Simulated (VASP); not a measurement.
## Tl: molecular dynamics

How do the atoms of Tl move at these temperatures? The start is a computed cell from the Materials Project.

Method: LDA; plane waves and PAW (Tl), in VASP 6.6.1.

## 1. Starting point

Symmetry: P6_3/mmc, No. 194, hexagonal system. The conventional cell has a = 3.509 Å, b = 3.509 Å, c = 11.266 Å, α = 90.00°, β = 90.00°, γ = 120.00°. Nearest to Tl lie 12 Tl at 3.47 to 3.51 Å. Nearest to Tl lie 12 Tl at 3.47 to 3.51 Å.

## 2. Relax the host

First cell and atoms are relaxed at a raised cutoff, so that later runs start from this functional's own cell.

INCAR

```
SYSTEM = Tl
PREC = Accurate
ENCUT = 350
EDIFF = 1E-06
NELM = 120
ISMEAR = 1
SIGMA = 0.15
LREAL = .FALSE.
ALGO = Normal
GGA = CA
NBANDS = 12
LORBIT = 11
LWAVE = .FALSE.
LCHARG = .FALSE.
KPAR = 4
LASPH = .TRUE.
IBRION = 2
NSW = 40
ISIF = 3
EDIFFG = -0.02
POTIM = 0.4
```

POSCAR

```
Tl
1.0
    3.5086375776      0.0000000000      0.0000000000
   -1.7543187888      3.0385692748      0.0000000000
    0.0000000000      0.0000000000     11.2656046300
Tl
4
Direct
    0.6666666667      0.3333333333      0.7500000000
    0.0000000000      0.0000000000      0.5000000000
    0.3333333333      0.6666666667      0.2500000000
    0.0000000000      0.0000000000      0.0000000000
```

KPOINTS

```
Automatic mesh
0
Gamma
8 8 2
0 0 0
```

The projector-augmented-wave data sets are Tl (LDA family, release 64).

Started as:

```
$ mpirun -np 4 vasp_std
```

The log of the run:

```text
[banner, memory and clock lines left out]
running    4 mpi-ranks, on    1 nodes
 distrk:  each k-point on    1 cores,    4 groups
 distr:  one band on    1 cores,    1 groups

 POSCAR found type information on POSCAR Tl
 POSCAR found :  1 types and       4 ions
 LDA part: xc-table for (Slater(with rela. corr.)+CA(PZ))
 , standard interpolation
 POSCAR, INCAR and KPOINTS ok, starting setup
 FFT: planning ... GRIDC
 FFT: planning ... GRID_SOFT
 FFT: planning ... GRID
 WAVECAR not read
 entering main loop
       N       E                     dE             d eps       ncg     rms          rms(c)
DAV:   1     0.422424213928E+02    0.42242E+02   -0.24617E+03   480   0.514E+02
DAV:   2    -0.738034036826E+01   -0.49623E+02   -0.47847E+02   624   0.104E+02
DAV:   3    -0.114747471409E+02   -0.40944E+01   -0.39153E+01   612   0.311E+01
DAV:   4    -0.115669451366E+02   -0.92198E-01   -0.91334E-01   624   0.518E+00
DAV:   5    -0.115689791086E+02   -0.20340E-02   -0.20335E-02   652   0.769E-01    0.105E+00
DAV:   6    -0.115282235374E+02    0.40756E-01   -0.83330E-03   596   0.408E-01    0.633E-01
DAV:   7    -0.115030325153E+02    0.25191E-01   -0.18120E-02   572   0.580E-01    0.413E-02
DAV:   8    -0.115031880673E+02   -0.15555E-03   -0.92352E-04   588   0.174E-01    0.180E-02
DAV:   9    -0.115032068684E+02   -0.18801E-04   -0.12775E-04   588   0.530E-02    0.106E-02
DAV:  10    -0.115032075722E+02   -0.70381E-06   -0.66225E-06   664   0.129E-02
   1 F= -.11503208E+02 E0= -.11503587E+02  d E =-.115032E+02
 curvature:   0.00 expect dE= 0.000E+00 dE for cont linesearch  0.000E+00
 trial: gam= 0.00000 g(F)=  0.432E-49 g(S)=  0.171E+00 ort = 0.000E+00 (trialstep = 0.100E+01)
 search vector abs. value=  0.171E+00
 bond charge predicted
       N       E                     dE             d eps       ncg     rms          rms(c)
DAV:   1    -0.116554980172E+02   -0.15229E+00   -0.16563E+00   492   0.582E+00    0.674E-01
DAV:   2    -0.116338366178E+02    0.21661E-01   -0.36579E-02   532   0.112E+00    0.400E-01
DAV:   3    -0.116193438543E+02    0.14493E-01   -0.18938E-02   516   0.584E-01    0.274E-02
DAV:   4    -0.116194687307E+02   -0.12488E-03   -0.40845E-04   608   0.121E-01    0.251E-02
DAV:   5    -0.116195561186E+02   -0.87388E-04   -0.34113E-05   572   0.287E-02    0.360E-03
DAV:   6    -0.116195576236E+02   -0.15050E-05   -0.14075E-06   412   0.672E-03    0.166E-03
DAV:   7    -0.116195578207E+02   -0.19709E-06   -0.28441E-07   288   0.298E-03
   2 F= -.11619558E+02 E0= -.11619199E+02  d E =-.116350E+00
[... from here on, the cycles between the ionic steps are left out ...]
   3 F= -.11631419E+02 E0= -.11630616E+02  d E =-.128212E+00
   4 F= -.11631522E+02 E0= -.11630710E+02  d E =-.128314E+00
   5 F= -.11644214E+02 E0= -.11645342E+02  d E =-.126926E-01
   6 F= -.11680858E+02 E0= -.11681906E+02  d E =-.493363E-01
   7 F= -.11685707E+02 E0= -.11687153E+02  d E =-.541852E-01
   8 F= -.11696921E+02 E0= -.11697164E+02  d E =-.653997E-01
   9 F= -.11697501E+02 E0= -.11697609E+02  d E =-.659791E-01
  10 F= -.11697333E+02 E0= -.11697434E+02  d E =0.167272E-03
 trial-energy change:    0.000167  1 .order    0.000149   -0.002588    0.002885
 step:   1.1640(harm=  1.1766)  dis= 0.00000  next Energy=   -11.698104 (dE=-0.603E-03)
 bond charge predicted
       N       E                     dE             d eps       ncg     rms          rms(c)
DAV:   1    -0.116984848905E+02   -0.11516E-02   -0.15955E-02   488   0.554E-01    0.682E-02
DAV:   2    -0.116982526059E+02    0.23228E-03   -0.34438E-04   544   0.109E-01    0.402E-02
DAV:   3    -0.116981019198E+02    0.15069E-03   -0.19243E-04   488   0.584E-02    0.290E-03
DAV:   4    -0.116981031249E+02   -0.12052E-05   -0.42545E-06   560   0.122E-02    0.261E-03
DAV:   5    -0.116981040268E+02   -0.90187E-06   -0.30256E-07   240   0.285E-03
  11 F= -.11698104E+02 E0= -.11698209E+02  d E =-.603354E-03
 curvature:  -0.59 expect dE=-0.293E-06 dE for cont linesearch -0.132E-07
 trial: gam= 0.00727 g(F)=  0.570E-49 g(S)=  0.492E-06 ort =-0.482E-05 (trialstep = 0.222E+01)
 search vector abs. value=  0.478E-06
 reached required accuracy - stopping structural energy minimisation
```

The job ended after 42 s (4 MPI ranks of AMD EPYC 7R43, shared host; peak memory 0.6 GiB).

Lines that name or quote the potential files are left out of all logs, and their timing lines are given in words.

From OUTCAR (step 2):

```text
ion  position               nearest neighbor table
   1  0.667  0.333  0.750-   2 3.47   4 3.47   2 3.47   4 3.47   2 3.47   4 3.47
   2  0.000  0.000  0.500-   1 3.47   3 3.47   3 3.47   1 3.47   1 3.47   3 3.47
   3  0.333  0.667  0.250-   2 3.47   4 3.47   2 3.47   4 3.47   2 3.47   4 3.47
   4  0.000  0.000  0.000-   1 3.47   3 3.47   3 3.47   1 3.47   1 3.47   3 3.47

  LATTYP: Found a hexagonal cell.
 ALAT       =     3.5086375776
 C/A-ratio  =     3.2108202631

 Subroutine GETGRP returns: Found 24 space group operations
 (whereof 12 operations were pure point group operations)

The static configuration has the point symmetry D_3d.
 The point group associated with its full space group is D_6h.

 Found     20 irreducible k-points:

   k-points           NKPTS =     20   k-points in BZ     NKDIM =     20   number of bands    NBANDS=     12

   dimension x,y,z NGX =    24 NGY =   24 NGZ =   70
   dimension x,y,z NGXF=    48 NGYF=   48 NGZF=  140

   ENCUT  =  350.0 eV  25.72 Ry    5.07 a.u.   5.35  5.35 17.18*2*pi/ulx,y,z

   NELECT =      12.0000    total number of electrons

 k-points in reciprocal lattice and weights: Automatic mesh
   0.00000000  0.00000000  0.00000000       0.008
   0.12500000 -0.00000000  0.00000000       0.047
   0.25000000 -0.00000000  0.00000000       0.047
   0.37500000  0.00000000  0.00000000       0.047
   0.50000000 -0.00000000  0.00000000       0.023
   0.12500000  0.12500000  0.00000000       0.047
   0.25000000  0.12500000  0.00000000       0.094
   0.37500000  0.12500000  0.00000000       0.094
   0.25000000  0.25000000  0.00000000       0.047
[...]
0.25000000  0.25000000  0.50000000       0.047
   0.37500000  0.25000000  0.50000000       0.047

 average (electrostatic) potential at core
       1 -41.0147       2 -41.0870       3 -41.0147       4 -41.0870

 E-fermi :   4.6649

 k-point     1 :       0.0000    0.0000    0.0000
  band No.  band energies     occupation
      1      -5.5623      2.00000
      2      -4.3824      2.00000
      3      -4.3294      2.00000
      4      -1.6855      2.00000
      5       1.4051      2.00000
      6       6.6267     -0.00000
      7       6.6466     -0.00000
      8      13.1067      0.00000
      9      14.4312      0.00000
     10      14.6169      0.00000
    ...

 k-point     2 :       0.1250   -0.0000    0.0000
  band No.  band energies     occupation
      1      -5.2309      2.00000
      2      -4.0514      2.00000
      3      -3.9978      2.00000
      4      -1.4076      2.00000
      5       1.8189      2.00000
      6       6.9126     -0.00000
      7       6.9330     -0.00000
      8      11.3411      0.00000
      9      12.2782      0.00000
     10      12.3264      0.00000
    ...

 k-point     3 :       0.2500   -0.0000    0.0000
  band No.  band energies     occupation
      1      -4.2210      2.00000
      2      -3.0475      2.00000
      3      -2.9931      2.00000
      4      -0.5567      2.00000
      5       2.9927      2.00000
      6       7.1973     -0.00000
      7       7.4450     -0.00000
      8       7.6873      0.00000
      9       8.8512      0.00000
     10       8.9590      0.00000
    ...

  Total       -0.0039702     -0.0039702      0.0044149      0.0000000      0.0000000     -0.0000000
  in kB       -0.0579554     -0.0579554      0.0644461      0.0000000      0.0000000     -0.0000000
  external PRESSURE =      -0.0171549 kB  Pullay stress =       0.0000000 kB

  energy-cutoff  :      350.00
  volume of cell :      109.76
      direct lattice vectors                 reciprocal lattice vectors
     3.278255559 -0.000000000  0.000000000     0.305040282  0.176115089 -0.000000000
    -1.639127780  2.839052594 -0.000000000     0.000000000  0.352230178 -0.000000000
     0.000000000  0.000000000 11.792747379    -0.000000000  0.000000000  0.084797882

 POSITION                                       TOTAL-FORCE (eV/Angst)
 -----------------------------------------------------------------------------------
      1.63913      0.94635      8.84456        -0.000000      0.000000      0.000000
      0.00000      0.00000      5.89637         0.000000     -0.000000     -0.000000
     -0.00000      1.89270      2.94819         0.000000     -0.000000     -0.000000
      0.00000      0.00000      0.00000         0.000000     -0.000000     -0.000000
 -----------------------------------------------------------------------------------
    total drift:                               -0.000000      0.000000      0.000000

  FREE ENERGIE OF THE ION-ELECTRON SYSTEM (eV)
  ---------------------------------------------------
  free  energy   TOTEN  =       -11.6981040268 eV

  energy  without entropy=      -11.6984191204  energy(sigma->0) =      -11.69820906

 reached required accuracy - stopping structural energy minimisation

 total charge
# of ion       s       p       d       tot
------------------------------------------
    1        1.634   0.983   0.080   2.697
    2        1.639   0.964   0.083   2.686
    3        1.634   0.983   0.080   2.697
    4        1.639   0.964   0.083   2.686
--------------------------------------------------
tot          6.546   3.894   0.325  10.765

[... 3 further parts left out ...]
```

CONTCAR:

```
Tl
   1.00000000000000
     3.2782555592516087   -0.0000000000000000    0.0000000000000000
    -1.6391277796258044    2.8390525943494707   -0.0000000000000000
     0.0000000000000000    0.0000000000000000   11.7927473790568733
  Tl
     4
Direct
     0.6666666667000030    0.3333333332999970    0.7500000000000000
     0.0000000000000000    0.0000000000000000    0.5000000000000000
     0.3333333332999970    0.6666666667000030    0.2500000000000000
     0.0000000000000000    0.0000000000000000    0.0000000000000000
```

The k-mesh is coarse for a metal. After so large a change of volume the plane waves of the start cell no longer fit, so the final stress carries a basis-set error. The data set Tl keeps the semicore shell frozen, which is cheaper and a little less accurate. The run keeps the 24 symmetry operations of its start, so it cannot find a distortion of lower symmetry.

Step by step:

```tsv
step	energy less that of the first step (eV)	largest force (eV/Å)	pressure (GPa)	volume (Å³)
1	0.0000	0.0000	-3.13	120.11
2	-0.1163	0.0000	-0.98	112.12
3	-0.1282	0.0000	0.10	109.18
4	-0.1283	0.0000	0.22	108.89
5	-0.1410	0.0000	0.17	108.95
6	-0.1776	0.0000	0.16	109.06
7	-0.1825	0.0000	0.56	108.97
8	-0.1937	0.0000	0.24	109.07
9	-0.1943	0.0000	0.28	109.06
10	-0.1941	0.0000	-0.31	110.56
11	-0.1949	0.0000	0.00	109.76
```

```tsv
conventional cell, symmetrised	before	after	change
a (Å)	3.509	3.278	-6.6 %
b (Å)	3.509	3.278	-6.6 %
c (Å)	11.266	11.793	+4.7 %
volume (Å³/atom)	30.03	27.44	-8.6 %
```

The relaxed structure:

```
Tl
1.0
     3.27826    0.00000    0.00000
    -1.63913    2.83905    0.00000
     0.00000    0.00000   11.79275
Tl
4
Direct
  0.66667 0.33333 0.75000
  0.00000 0.00000 0.50000
  0.33333 0.66667 0.25000
  0.00000 0.00000 0.00000
```

Numbers from this step:

```
electronic cycles                               : 65
electrons                                       : 12
free energy (TOTEN)                             : -11.70 eV
energy at zero smearing                         : -11.70 eV
Fermi energy                                    : 4.665 eV
labelled metallic, from the levels on this mesh : yes
```

The run ended after 11 ionic steps, 0.195 eV below its first step, once forces and stress met EDIFFG = -0.02.

## 3. Relax the host again, on a new basis

The volume changed by more than 5 %, so the plane waves of the start no longer fit; a second relaxation removes that error.

INCAR, as its differences from that of step 2:

```diff
@@ -17,3 +17,3 @@
 IBRION = 2
-NSW = 40
+NSW = 30
 ISIF = 3
```

POSCAR

```
Tl
1.0
    3.2782555593      0.0000000000      0.0000000000
   -1.6391277796      2.8390525943      0.0000000000
    0.0000000000      0.0000000000     11.7927473791
Tl
4
Direct
    0.6666666667      0.3333333333      0.7500000000
    0.0000000000      0.0000000000      0.5000000000
    0.3333333333      0.6666666667      0.2500000000
    0.0000000000      0.0000000000      0.0000000000
```

KPOINTS is that of step 2.

Started as:

```
$ mpirun -np 4 vasp_std
```

The log of the run:

```text
[... set-up lines as in an earlier step ...]
 entering main loop
       N       E                     dE             d eps       ncg     rms          rms(c)
DAV:   1     0.446365907848E+02    0.44637E+02   -0.25167E+03   480   0.518E+02
DAV:   2    -0.760082610436E+01   -0.52237E+02   -0.50661E+02   628   0.109E+02
DAV:   3    -0.116989099139E+02   -0.40981E+01   -0.39480E+01   584   0.313E+01
DAV:   4    -0.117902944957E+02   -0.91385E-01   -0.91147E-01   592   0.523E+00
DAV:   5    -0.117921883790E+02   -0.18939E-02   -0.18937E-02   656   0.778E-01    0.124E+00
DAV:   6    -0.117332505342E+02    0.58938E-01   -0.90131E-03   628   0.446E-01    0.743E-01
DAV:   7    -0.116979274555E+02    0.35323E-01   -0.17912E-02   588   0.611E-01    0.450E-02
DAV:   8    -0.116980329911E+02   -0.10554E-03   -0.89836E-04   664   0.174E-01    0.229E-02
DAV:   9    -0.116980705052E+02   -0.37514E-04   -0.17136E-04   616   0.585E-02    0.606E-03
DAV:  10    -0.116980673002E+02    0.32050E-05   -0.12845E-05   680   0.176E-02    0.292E-03
DAV:  11    -0.116980670391E+02    0.26108E-06   -0.11479E-06   380   0.588E-03
   1 F= -.11698067E+02 E0= -.11698172E+02  d E =-.116981E+02
 curvature:   0.00 expect dE= 0.000E+00 dE for cont linesearch  0.000E+00
 trial: gam= 0.00000 g(F)=  0.198E-51 g(S)=  0.506E-06 ort = 0.000E+00 (trialstep = 0.100E+01)
 search vector abs. value=  0.507E-06
 reached required accuracy - stopping structural energy minimisation
```

Run time: 5 s. Hardware: 4 MPI ranks; peak memory 0.47 GiB; 17 s of CPU time.

Parts of OUTCAR (step 3):

```text
  LATTYP: Found a hexagonal cell.
 ALAT       =     3.2782555593
 C/A-ratio  =     3.5972629851

 Found     20 irreducible k-points:

   dimension x,y,z NGX =    20 NGY =   20 NGZ =   72
   dimension x,y,z NGXF=    40 NGYF=   40 NGZF=  144

   ENCUT  =  350.0 eV  25.72 Ry    5.07 a.u.   5.00  5.00 17.99*2*pi/ulx,y,z

   NELECT =      12.0000    total number of electrons

 E-fermi :   4.6649

 k-point     1 :       0.0000    0.0000    0.0000
  band No.  band energies     occupation
      1      -5.5624      2.00000
      2      -4.3825      2.00000
      3      -4.3295      2.00000
      4      -1.6856      2.00000
      5       1.4051      2.00000
      6       6.6267     -0.00000
      7       6.6466     -0.00000
      8      13.1066      0.00000
      9      14.4311      0.00000
     10      14.4311      0.00000
    ...

 k-point     2 :       0.1250   -0.0000    0.0000
  band No.  band energies     occupation
      1      -5.2310      2.00000
      2      -4.0514      2.00000
      3      -3.9979      2.00000
      4      -1.4078      2.00000
      5       1.8189      2.00000
      6       6.9125     -0.00000
      7       6.9329     -0.00000
      8      11.3410      0.00000
      9      12.2782      0.00000
     10      12.3263      0.00000
    ...

  Total       -0.0018691     -0.0018691      0.0067458     -0.0000000      0.0000000      0.0000000
  in kB       -0.0272849     -0.0272849      0.0984715     -0.0000000      0.0000000      0.0000000
  external PRESSURE =       0.0146339 kB  Pullay stress =       0.0000000 kB

  energy-cutoff  :      350.00
  volume of cell :      109.76
      direct lattice vectors                 reciprocal lattice vectors
     3.278255559  0.000000000  0.000000000     0.305040282  0.176115089  0.000000000
    -1.639127780  2.839052594  0.000000000     0.000000000  0.352230178  0.000000000
     0.000000000  0.000000000 11.792747379     0.000000000  0.000000000  0.084797882

 POSITION                                       TOTAL-FORCE (eV/Angst)
 -----------------------------------------------------------------------------------
      1.63913      0.94635      8.84456         0.000000      0.000000      0.000000
      0.00000      0.00000      5.89637        -0.000000      0.000000      0.000000
     -0.00000      1.89270      2.94819         0.000000      0.000000     -0.000000
      0.00000      0.00000      0.00000        -0.000000      0.000000      0.000000
 -----------------------------------------------------------------------------------
    total drift:                                0.000000      0.000000     -0.000000

  FREE ENERGIE OF THE ION-ELECTRON SYSTEM (eV)
  ---------------------------------------------------
  free  energy   TOTEN  =       -11.6980670391 eV

  energy  without entropy=      -11.6983815475  energy(sigma->0) =      -11.69817188

[... 5 parts as in an earlier step ...]

[... 7 further parts left out ...]
```

CONTCAR:

```
Tl
   1.00000000000000
     3.2782555592999998    0.0000000000000000    0.0000000000000000
    -1.6391277795999999    2.8390525943000000    0.0000000000000000
     0.0000000000000000    0.0000000000000000   11.7927473790999997
  Tl
     4
Direct
     0.6666666667000030    0.3333333332999970    0.7500000000000000
     0.0000000000000000    0.0000000000000000    0.5000000000000000
     0.3333333332999970    0.6666666667000030    0.2500000000000000
     0.0000000000000000    0.0000000000000000    0.0000000000000000
```

Little changed from the start: no atom moved by 0.005 Å and no cell edge by 0.1 %.

Numbers from this step:

```
electronic cycles : 11
```

The start already met the threshold, so nothing moved.

[end of part 1 of 3]

[Lines on the potential files, build, host, timing and source positions are cut from VASP's logs without a mark.]

[Logs are printed without paths, hosts, clocks, repeated set-up lines and the standing remarks that a program may print on its own settings, such as how far it seeks lower states.]

[Hosts, paths, dates, database ids (printed as entryN), source tags and the programs' standing remarks are cut or masked in the printed files.]

[Runs that stopped without an error message from VASP are left out.]
